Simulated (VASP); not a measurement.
# YSi (Cmcm) in VASP: a series of runs

The runs below take YSi through single point, with PBEsol.

Program: VASP 6.6.1. These are calculated values, not measurements. Logs are shortened: lines on timing, memory, paths and dates and some standing lists are left out, and cuts for length are marked.

## Step 1: The cell of the first run

It takes space group Cmcm (No. 63, orthorhombic). The conventional cell has a = 4.319 Å, b = 10.662 Å, c = 3.768 Å, α = 90.00°, β = 90.00°, γ = 90.00°. Within 3.9 Å of Y (site symmetry m2m) lie 7 Si at 2.95 to 3.16 Å and 8 Y at 3.53 to 3.77 Å. Within 3.3 Å of Si (site symmetry m2m) lie 2 Si at 2.49 Å and 7 Y at 2.95 to 3.16 Å.

## Step 2: Single point, PBEsol (biaxial strain in the a-b plane: +2.0 %, then relaxed in part)

INCAR reads:

```
SYSTEM = YSi
ALGO = Normal
EDIFF = 1E-6
ENCUT = 520
GGA = PS
ISIF = 2
ISMEAR = 0
LASPH = .True.
LCHARG = .False.
LREAL = .False.
LWAVE = .False.
NBANDS = 40
NELM = 100
PREC = Accurate
SIGMA = 0.1
```

KPOINTS reads:

```
k-points
0
Gamma
  8 4 10
  0 0 0
```

POSCAR reads:

```
YSi
1.0
    4.3188383727      0.0000000000      0.0000000000
    0.0000000000     10.6623154930      0.0000000000
    0.0000000000      0.0000000000      3.7681067201
Y Si
4 4
Direct
    0.5000000000      0.3597434059      0.7500000000
    0.0000000000      0.1402565941      0.2500000000
    0.0000000000      0.8597434059      0.7500000000
    0.5000000000      0.6402565941      0.2500000000
    0.5000000000      0.0760705588      0.7500000000
    0.0000000000      0.4239294412      0.2500000000
    0.0000000000      0.5760705588      0.7500000000
    0.5000000000      0.9239294412      0.2500000000
```

Potentials or basis: VASP PAW PBE potentials, release 64 (Y_sv, Si).

On the command line:

```
$ cat potpaw_PBE.64/Y_sv/POTCAR potpaw_PBE.64/Si/POTCAR > POTCAR
$ mpirun -np 1 vasp_std > vasp.out
```

OUTCAR:

```text
SYSTEM = YSi
   EDIFF = 1E-6
   ENCUT = 520
   GGA = PS
   ISIF = 2
   ISMEAR = 0
   LASPH = .True.
   LREAL = .False.
   NELM = 100
   PREC = Accurate

 ion  position               nearest neighbor table
   1  0.500  0.360  0.750-   6 2.95   6 2.95   6 2.95   6 2.95   5 3.02   7 3.16   7 3.16   4 3.53
                             4 3.53   2 3.70   2 3.70   2 3.70   2 3.70
   2  0.000  0.140  0.250-   5 2.95   5 2.95   5 2.95   5 2.95   6 3.02   8 3.16   8 3.16   3 3.53
                             3 3.53   1 3.70   1 3.70   1 3.70   1 3.70
   3  0.000  0.860  0.750-   8 2.95   8 2.95   8 2.95   8 2.95   7 3.02   5 3.16   5 3.16   2 3.53
                             2 3.53   4 3.70   4 3.70   4 3.70   4 3.70
   4  0.500  0.640  0.250-   7 2.95   7 2.95   7 2.95   7 2.95   8 3.02   6 3.16   6 3.16   1 3.53
                             1 3.53   3 3.70   3 3.70   3 3.70   3 3.70
   5  0.500  0.076  0.750-   8 2.49   8 2.49   2 2.95   2 2.95   2 2.95   2 2.95   1 3.02   3 3.16
                             3 3.16
   6  0.000  0.424  0.250-   7 2.49   7 2.49   1 2.95   1 2.95   1 2.95   1 2.95   2 3.02   4 3.16
                             4 3.16
   7  0.000  0.576  0.750-   6 2.49   6 2.49   4 2.95   4 2.95   4 2.95   4 2.95   3 3.02   1 3.16
                             1 3.16
   8  0.500  0.924  0.250-   5 2.49   5 2.49   3 2.95   3 2.95   3 2.95   3 2.95   4 3.02   2 3.16
                             2 3.16

  LATTYP: Found a simple orthorhombic cell.
 ALAT       =     3.7681067201
 B/A-ratio  =     1.1461560655
 C/A-ratio  =     2.8296214213

  Lattice vectors:

 A1 = (   0.0000000000,   0.0000000000,   3.7681067201)
 A2 = (   4.3188383727,   0.0000000000,   0.0000000000)
 A3 = (   0.0000000000,  10.6623154930,   0.0000000000)

Analysis of symmetry for initial positions (statically):
=====================================================================
 Subroutine PRICEL returns following result:

  LATTYP: Found a base centered orthorhombic cell.
 ALAT       =     4.3188383727
 B/A-ratio  =     2.4687924328
 C/A-ratio  =     0.8724815321

  Lattice vectors:

 A1 = (  -2.1594191864,   5.3311577465,   0.0000000000)
 A2 = (  -2.1594191864,  -5.3311577465,   0.0000000000)
 A3 = (   0.0000000000,   0.0000000000,   3.7681067201)

   2 primitive cells build up your supercell.

 Routine SETGRP: Setting up the symmetry group for a
 simple orthorhombic supercell.

 Subroutine GETGRP returns: Found  8 space group operations
 (whereof  4 operations were pure point group operations)
 out of a pool of  8 trial point group operations.

The static configuration has the point symmetry C_2h.
 The point group associated with its full space group is D_2h.

Analysis of symmetry for dynamics (positions and initial velocities):
=====================================================================
 Subroutine PRICEL returns following result:

  LATTYP: Found a base centered orthorhombic cell.
 ALAT       =     4.3188383727
 B/A-ratio  =     2.4687924328
 C/A-ratio  =     0.8724815321

  Lattice vectors:

 A1 = (  -2.1594191864,   5.3311577465,   0.0000000000)
 A2 = (  -2.1594191864,  -5.3311577465,   0.0000000000)
 A3 = (   0.0000000000,   0.0000000000,   3.7681067201)

   2 primitive cells build up your supercell.

 Routine SETGRP: Setting up the symmetry group for a
 simple orthorhombic supercell.

 Subroutine GETGRP returns: Found  8 space group operations
 (whereof  4 operations were pure point group operations)
 out of a pool of  8 trial point group operations.

The dynamic configuration has the point symmetry C_2h.
 The point group associated with its full space group is D_2h.

 Subroutine INISYM returns: Found  8 space group operations
 (whereof  4 operations are pure point group operations),
 and found     2 'primitive' translations

----------------------------------------------------------------------------------------

                                     Primitive cell

  volume of cell :      86.7584

  direct lattice vectors                    reciprocal lattice vectors
    -2.159419186  5.331157746  0.000000000    -0.231543742  0.093788258  0.000000000
    -2.159419186 -5.331157746  0.000000000    -0.231543742 -0.093788258  0.000000000
     0.000000000  0.000000000  3.768106720     0.000000000  0.000000000  0.265385265

  length of vectors
     5.751898308  5.751898308  3.768106720     0.249817418  0.249817418  0.265385265

  position of ions in fractional coordinates (direct lattice)
     0.859743406  0.140256594  0.750000000
     0.140256594  0.859743406  0.250000000
     0.576070559  0.423929441  0.750000000
     0.423929441  0.576070559  0.250000000

  ion indices of the primitive-cell ions
   primitive index   ion index
                 1           1
                 2           4
                 3           5
                 4           8

----------------------------------------------------------------------------------------

 KPOINTS: k-points

Automatic generation of k-mesh.
 Grid dimensions read from file:
 generate k-points for:    8    4   10

 Generating k-lattice:

  Cartesian coordinates                     Fractional coordinates (reciprocal lattice)
     0.028942968  0.000000000  0.000000000     0.125000000  0.000000000  0.000000000
     0.000000000  0.023447065  0.000000000     0.000000000  0.250000000  0.000000000
     0.000000000  0.000000000  0.026538526     0.000000000  0.000000000  0.100000000

  Length of vectors
     0.028942968  0.023447065  0.026538526

  Shift w.r.t. Gamma in fractional coordinates (k-lattice)
     0.000000000  0.000000000  0.000000000

 Subroutine IBZKPT returns following result:
 ===========================================

 Found     90 irreducible k-points:

 Following reciprocal coordinates:
            Coordinates               Weight
  0.000000  0.000000  0.000000      1.000000
  0.125000  0.000000  0.000000      2.000000
  0.250000  0.000000  0.000000      2.000000
  0.375000  0.000000  0.000000      2.000000
  0.500000  0.000000  0.000000      1.000000
  0.000000  0.250000  0.000000      2.000000
[... 16 lines left out ...]
  0.250000  0.250000  0.100000      8.000000
  0.375000  0.250000  0.100000      8.000000
 [... further k-points ...]
   k-points           NKPTS =     90   k-points in BZ     NKDIM =     90   number of bands    NBANDS=     40
   number of dos      NEDOS =    301   number of ions     NIONS =      8
   total plane-waves  NPLWV =  71680
   dimension x,y,z NGX =    32 NGY =   80 NGZ =   28
   dimension x,y,z NGXF=    64 NGYF=  160 NGZF=   56
   ions per type =               4   4
   NGX,Y,Z   is equivalent  to a cutoff of  12.32, 12.47, 12.35 a.u.
   NGXF,Y,Z  is equivalent  to a cutoff of  24.64, 24.95, 24.71 a.u.
 SYSTEM =  YSi
   PREC   = accura    normal or accurate (medium, high low for compatibility)
   ISTART =      0    job   : 0-new  1-cont  2-samecut
   ICHARG =      2    charge: 1-file 2-atom 10-const
   ISPIN  =      1    spin polarized calculation?
   LNONCOLLINEAR =      F non collinear calculations
   LSORBIT =      F    spin-orbit coupling
   LASPH  =      T    aspherical Exc in radial PAW
   ENCUT  =  520.0 eV  38.22 Ry    6.18 a.u.   8.03 19.82  7.01*2*pi/ulx,y,z
   NELM   =    100;   NELMIN=  2; NELMDL= -5     # of ELM steps
   EDIFF  = 0.1E-05   stopping-criterion for ELM
   LREAL  =      F    real-space projection
   EDIFFG = 0.1E-04   stopping-criterion for IOM
   NSW    =      0    number of steps for IOM
   IBRION =     -1    ionic relax: 0-MD 1-quasi-New 2-CG
   NFREE  =      0    steps in history (QN), initial steepest desc. (CG)
   ISIF   =      2    stress and relaxation
   ISYM   =      2    0-nonsym 1-usesym 2-fastsym
   POTIM  = 0.5000    time-step for ionic-motion
   TEBEG  =    0.0;   TEEND  =   0.0 temperature during run
   PSTRESS=    0.0 pullay stress
   NELECT =      60.0000    total number of electrons
   NUPDOWN=      -1.0000    fix difference up-down
   EMIN   =  10.00;   EMAX   =-10.00  energy-range for DOS
   EFERMI =   0.00;   METHOD = LEGACY
   ISMEAR =     0;   SIGMA  =   0.10  broadening in eV -4-tet -1-fermi 0-gaus
   EFERMI_NEDOS =   21; number of points for ismear=-14 and -15
   IALGO  =     38    algorithm
   IMIX   =      4    mixing-type and parameters
     AMIX     =   0.40;   BMIX     =  1.00
     AMIX_MAG =   1.60;   BMIX_MAG =  1.00
  volume/ion in A,a.u.               =      21.69       146.37
  Fermi-wavevector in a.u.,A,eV,Ry     =   1.149065  2.171418 17.964465  1.320351
  Thomas-Fermi vector in A             =   2.285737
   LORBIT       =      0    0 simple, 1 ext, 2 COOP (PROOUT), +10 PAW based schemes
   GGA     = PS    functional components
   LHFCALC =     F    Hartree Fock is set to
   AEXX    =    0.0000 exact exchange contribution
   IVDW    =     0    specifies the selected vdW correction
   LEPSILON=     F    determine dielectric tensor
   LRPA    =     F    only Hartree local field effects (RPA)
 non-spin polarized calculation
 Gauss-broadening in eV      SIGMA  =   0.10
  energy-cutoff  :      520.00
  volume of cell :      173.52
 maximum number of plane-waves:      4718
   NGX = 17   NGY = 39   NGZ = 15

 number of electron      60.0000000 magnetization

 Free energy of the ion-electron system (eV)
  ---------------------------------------------------
  ext. energy  EPLUGINS =         0.00000000
  ---------------------------------------------------
  free energy    TOTEN  =       -57.63326448 eV

  energy without entropy =      -57.61916247  energy(sigma->0) =      -57.62621348

 E-fermi :   5.4174     XC(G=0): -10.4363

 val. band max:        5.4059122091   @ k =   0.0000   0.0000   0.3000
 cond. band min:       5.4398017553   @ k =   0.1250   0.0000   0.3000
 fundamental gap:      0.0338895463
 Fermi energy:         5.4173516226

 k-point     1 :       0.0000    0.0000    0.0000
  band No.  band energies     occupation
      1     -36.7306      2.00000
      2     -36.7025      2.00000
      3     -36.6996      2.00000
      4     -36.6715      2.00000
      5     -17.0092      2.00000
      6     -16.8756      2.00000
[... 32 lines left out ...]
     39       8.0851      0.00000
[... 988 lines left out ...]
     39       8.1286      0.00000
     40       8.1807      0.00000

 [... further k-points ...]
[... 5 lines left out ...]
  --------------------------------------------------------------------------------------
  -------------------------------------------------------------------------------------
  Total       -3.6339671     -4.7258246      0.0040942      0.0000000      0.0000000      0.0000000
  in kB      -33.5544326    -43.6361583      0.0378042      0.0000000      0.0000000      0.0000000
  external PRESSURE =     -25.7175955 kB  Pullay stress =       0.0000000 kB

 VOLUME and BASIS-vectors are now :
 -----------------------------------------------------------------------------
  energy-cutoff  :      520.00
  volume of cell :      173.52
      direct lattice vectors                 reciprocal lattice vectors
     4.318838373  0.000000000  0.000000000     0.231543742  0.000000000  0.000000000
     0.000000000 10.662315493  0.000000000     0.000000000  0.093788258  0.000000000
     0.000000000  0.000000000  3.768106720     0.000000000  0.000000000  0.265385265

 POSITION                                       TOTAL-FORCE (eV/Angst)
 -----------------------------------------------------------------------------------
      2.15942      3.83570      2.82608         0.000000     -0.000495     -0.000000
      0.00000      1.49546      0.94203        -0.000000      0.000495     -0.000000
      0.00000      9.16686      2.82608         0.000000     -0.000495     -0.000000
      2.15942      6.82662      0.94203        -0.000000      0.000495     -0.000000
      2.15942      0.81109      2.82608         0.000000      0.001355      0.000000
      0.00000      4.52007      0.94203         0.000000     -0.001355     -0.000000
      0.00000      6.14225      2.82608         0.000000      0.001355      0.000000
      2.15942      9.85123      0.94203         0.000000     -0.001355     -0.000000
 -----------------------------------------------------------------------------------
    total drift:                                0.000000      0.000000     -0.000000

  FREE ENERGIE OF THE ION-ELECTRON SYSTEM (eV)
  ---------------------------------------------------
  free  energy   TOTEN  =       -57.6332644785 eV

  energy  without entropy=      -57.6191624727  energy(sigma->0) =      -57.62621348
```

It took 9.7 min on 1 thread of Oxide Virtual Turin-like, shared host; peak memory 0.57 GiB.

What came out:

```yaml
Free_energy: -57.6333 eV
Pressure: -2.6 GPa
Band_gap_on_the_k_mesh: zero (band 30 reaches 6.25 eV, above the bottom of band 31 at 4.79 eV)
```

Stress tensor (GPa, compression positive):
```
-3.36  0.00  0.00
 0.00 -4.36  0.00
 0.00  0.00  0.00
```

Levels at points of the mesh, in eV from the Fermi level:
| k point | band 26 | band 27 | band 28 | band 29 | band 30 | band 31 | band 32 | band 33 | band 34 | band 35 |
| --- | --- | --- | --- | --- | --- | --- | --- | --- | --- | --- |
| (0.00, 0.00, 0.00) | -1.39 | -1.18 | -1.09 | -0.54 | 0.14 | 0.77 | 1.34 | 1.88 | 1.93 | 1.96 |
| (0.50, 0.00, 0.00) | -2.07 | -1.78 | -1.78 | 0.73 | 0.73 | 1.02 | 1.02 | 1.31 | 1.31 | 1.94 |
| (0.00, 0.50, 0.00) | -1.49 | -1.14 | -1.14 | -0.21 | -0.21 | 0.98 | 0.98 | 2.08 | 2.08 | 2.09 |
| (0.50, 0.50, 0.00) | -2.07 | -1.70 | -1.70 | 0.59 | 0.59 | 0.80 | 0.80 | 1.51 | 1.51 | 2.31 |
| (0.00, 0.00, 0.50) | -2.12 | -1.71 | -1.71 | -1.00 | -1.00 | -0.06 | -0.06 | 1.54 | 1.54 | 1.96 |
| (0.50, 0.00, 0.50) | -2.13 | -2.13 | -2.13 | -0.27 | -0.27 | -0.27 | -0.27 | 2.81 | 2.81 | 2.81 |
| (0.00, 0.50, 0.50) | -1.94 | -1.94 | -1.94 | -0.62 | -0.62 | -0.62 | -0.62 | 2.31 | 2.31 | 2.31 |
| (0.50, 0.50, 0.50) | -2.19 | -2.19 | -2.19 | -0.38 | -0.38 | -0.38 | -0.38 | 3.02 | 3.02 | 3.02 |

Caveat: the cell differs from its parent crystal (biaxial strain in the a-b plane: +2.0 %, then relaxed in part); the PAW data sets were made with another functional, which shifts forces and pressure a little.

## Step 3: Single point, PBEsol (biaxial strain in the a-b plane: +3.0 %)

INCAR reads:

```
SYSTEM = YSi
  PREC = Accurate
  ENCUT = 520
  EDIFF = 1E-6
  ISMEAR = 0
  SIGMA = 0.1
  LREAL = .FALSE.
  LASPH = .TRUE.
  NELM = 60
  ALGO = Normal
  ISIF = 2
  LWAVE = .FALSE.
  LCHARG = .FALSE.
  GGA = PS
  NBANDS = 40
```

KPOINTS reads:

```
regular mesh
0
G
  8 4 10
  0 0 0
```

POSCAR: that of step 2 with these lines changed.

```diff
@@ -2,5 +2,5 @@
 1.0
-    4.3188383727      0.0000000000      0.0000000000
-    0.0000000000     10.6623154930      0.0000000000
-    0.0000000000      0.0000000000      3.7681067201
+    4.3611799253      0.0000000000      0.0000000000
+    0.0000000000     10.7668479979      0.0000000000
+    0.0000000000      0.0000000000      3.7395266640
 Y Si
```

Potentials or basis: VASP PAW PBE potentials, release 64 (Y_sv, Si).

On the command line:

```
$ cat potpaw_PBE.64/Y_sv/POTCAR potpaw_PBE.64/Si/POTCAR > POTCAR
$ mpirun -np 1 vasp_std > vasp.out
```

Run time: 11 min. Hardware: 1 thread of Oxide Virtual Turin-like, shared host; peak memory 0.58 GiB.

Results (log left out):

| Property | Result |
| --- | --- |
| Free energy | -57.5315 eV |
| Pressure | -3.5 GPa |
| Largest force | 0.018 eV/Å |
| Band gap on the k mesh | zero (band 30 reaches 6.23 eV, above the bottom of band 31 at 4.70 eV) |

Forces on the atoms (eV/Å):
```
Y    0.000  0.013  0.000
Y    0.000 -0.013  0.000
Y    0.000  0.013  0.000
Y    0.000 -0.013  0.000
Si   0.000 -0.018  0.000
Si   0.000  0.018  0.000
Si   0.000 -0.018  0.000
Si   0.000  0.018  0.000
```

Stress tensor (GPa, compression positive):
```
-4.73  0.00  0.00
 0.00 -6.23  0.00
 0.00  0.00  0.56
```

Levels at points of the mesh, in eV from the Fermi level:
```tsv
k point	band 28	band 29	band 30	band 31	band 32	band 33
(0.00, 0.00, 0.00)	-1.09	-0.46	0.07	0.75	1.27	1.88
(0.50, 0.00, 0.00)	-1.83	0.83	0.83	0.97	0.97	1.32
(0.00, 0.50, 0.00)	-1.13	-0.20	-0.20	0.94	0.94	2.00
(0.50, 0.50, 0.00)	-1.69	0.70	0.70	0.74	0.74	1.61
(0.00, 0.00, 0.50)	-1.75	-1.01	-1.01	-0.07	-0.07	1.52
(0.50, 0.00, 0.50)	-2.12	-0.27	-0.27	-0.27	-0.27	2.72
(0.00, 0.50, 0.50)	-1.96	-0.64	-0.64	-0.64	-0.64	2.25
(0.50, 0.50, 0.50)	-2.18	-0.37	-0.37	-0.37	-0.37	2.93
```

Caveat: the cell differs from its parent crystal (biaxial strain in the a-b plane: +3.0 %); the PAW data sets were made with another functional, which shifts forces and pressure a little.

## Step 4: Single point, PBEsol (biaxial strain in the a-b plane: +3.0 %, then relaxed in part)

INCAR reads:

```
  ALGO = Normal
  EDIFF = 1E-6
  ENCUT = 520
  GGA = PS
  ISIF = 2
  ISMEAR = 0
  LASPH = True
  LCHARG = False
  LREAL = False
  LWAVE = False
  NBANDS = 40
  NELM = 80
  PREC = Accurate
  SIGMA = 0.1
```

KPOINTS reads:

```
k-points
0
Gamma
  8 4 10
```

POSCAR reads:

```
YSi
1.0
    4.3611799253      0.0000000000      0.0000000000
    0.0000000000     10.7668479979      0.0000000000
    0.0000000000      0.0000000000      3.7508198289
Y Si
4 4
Direct
    0.5000000000      0.3599296548      0.7500000000
    0.0000000000      0.1400703452      0.2500000000
    0.0000000000      0.8599296548      0.7500000000
    0.5000000000      0.6400703452      0.2500000000
    0.5000000000      0.0758780005      0.7500000000
    0.0000000000      0.4241219995      0.2500000000
    0.0000000000      0.5758780005      0.7500000000
    0.5000000000      0.9241219995      0.2500000000
```

On the command line:

```
$ cat potpaw_PBE.64/Y_sv/POTCAR potpaw_PBE.64/Si/POTCAR > POTCAR
$ mpirun -np 1 vasp_std > vasp.out
```

Wall time 15 min (1 thread of Oxide Virtual Turin-like, shared host); peak memory 0.57 GiB.

It converged, with:

```
Free energy            : -57.5326 eV
Pressure               : -3.7 GPa
Largest force          : 0.007 eV/Å
Band gap on the k mesh : zero (band 30 reaches 6.19 eV, above the bottom of band 31 at 4.69 eV)
```

Forces in eV/Å, atoms in the order of the input:
```
Y    0.000 -0.001  0.000
Y    0.000  0.001  0.000
Y    0.000 -0.001  0.000
Y    0.000  0.001  0.000
Si   0.000  0.007  0.000
Si   0.000 -0.007  0.000
Si   0.000  0.007  0.000
Si   0.000 -0.007  0.000
```

Stress tensor (GPa, compression positive):
```
-4.91  0.00  0.00
 0.00 -6.24  0.00
 0.00  0.00  0.02
```

Levels at points of the mesh, in eV from the Fermi level:
| k point | band 28 | band 29 | band 30 | band 31 | band 32 | band 33 |
| --- | --- | --- | --- | --- | --- | --- |
| (0.00, 0.00, 0.00) | -1.09 | -0.48 | 0.08 | 0.74 | 1.28 | 1.89 |
| (0.50, 0.00, 0.00) | -1.82 | 0.81 | 0.81 | 0.98 | 0.98 | 1.31 |
| (0.00, 0.50, 0.00) | -1.12 | -0.21 | -0.21 | 0.94 | 0.94 | 2.00 |
| (0.50, 0.50, 0.00) | -1.69 | 0.68 | 0.68 | 0.75 | 0.75 | 1.57 |
| (0.00, 0.00, 0.50) | -1.74 | -1.01 | -1.01 | -0.07 | -0.07 | 1.52 |
| (0.50, 0.00, 0.50) | -2.13 | -0.27 | -0.27 | -0.27 | -0.27 | 2.72 |
| (0.00, 0.50, 0.50) | -1.95 | -0.63 | -0.63 | -0.63 | -0.63 | 2.25 |
| (0.50, 0.50, 0.50) | -2.18 | -0.37 | -0.37 | -0.37 | -0.37 | 2.93 |

Caveat: the cell differs from its parent crystal (biaxial strain in the a-b plane: +3.0 %, then relaxed in part); the PAW data sets were made with another functional, which shifts forces and pressure a little.

## Step 5: The runs side by side

| cell | gap on the mesh (eV) | pressure (GPa) | largest force (eV/Å) |
| --- | --- | --- | --- |
| a = 4.319, b = 10.662, c = 3.768 Å, 8 atoms | none | -2.6 | - |
| a = 4.361, b = 10.767, c = 3.740 Å, 8 atoms | none | -3.5 | 0.02 |
| a = 4.361, b = 10.767, c = 3.751 Å, 8 atoms | none | -3.7 | 0.01 |

Alike in all rows: task single point; level PBEsol; potentials or basis VASP PAW PBE potentials, release 64 (Y_sv, Si); no spin polarisation; k mesh 8 × 4 × 10; cutoff (eV) 520; smearing gaussian 0.1 eV.

Caveats: the PAW data sets were made with another functional, which shifts forces and pressure a little.

Total energies depend on the potentials used, so only differences within one code and one set of settings carry meaning.
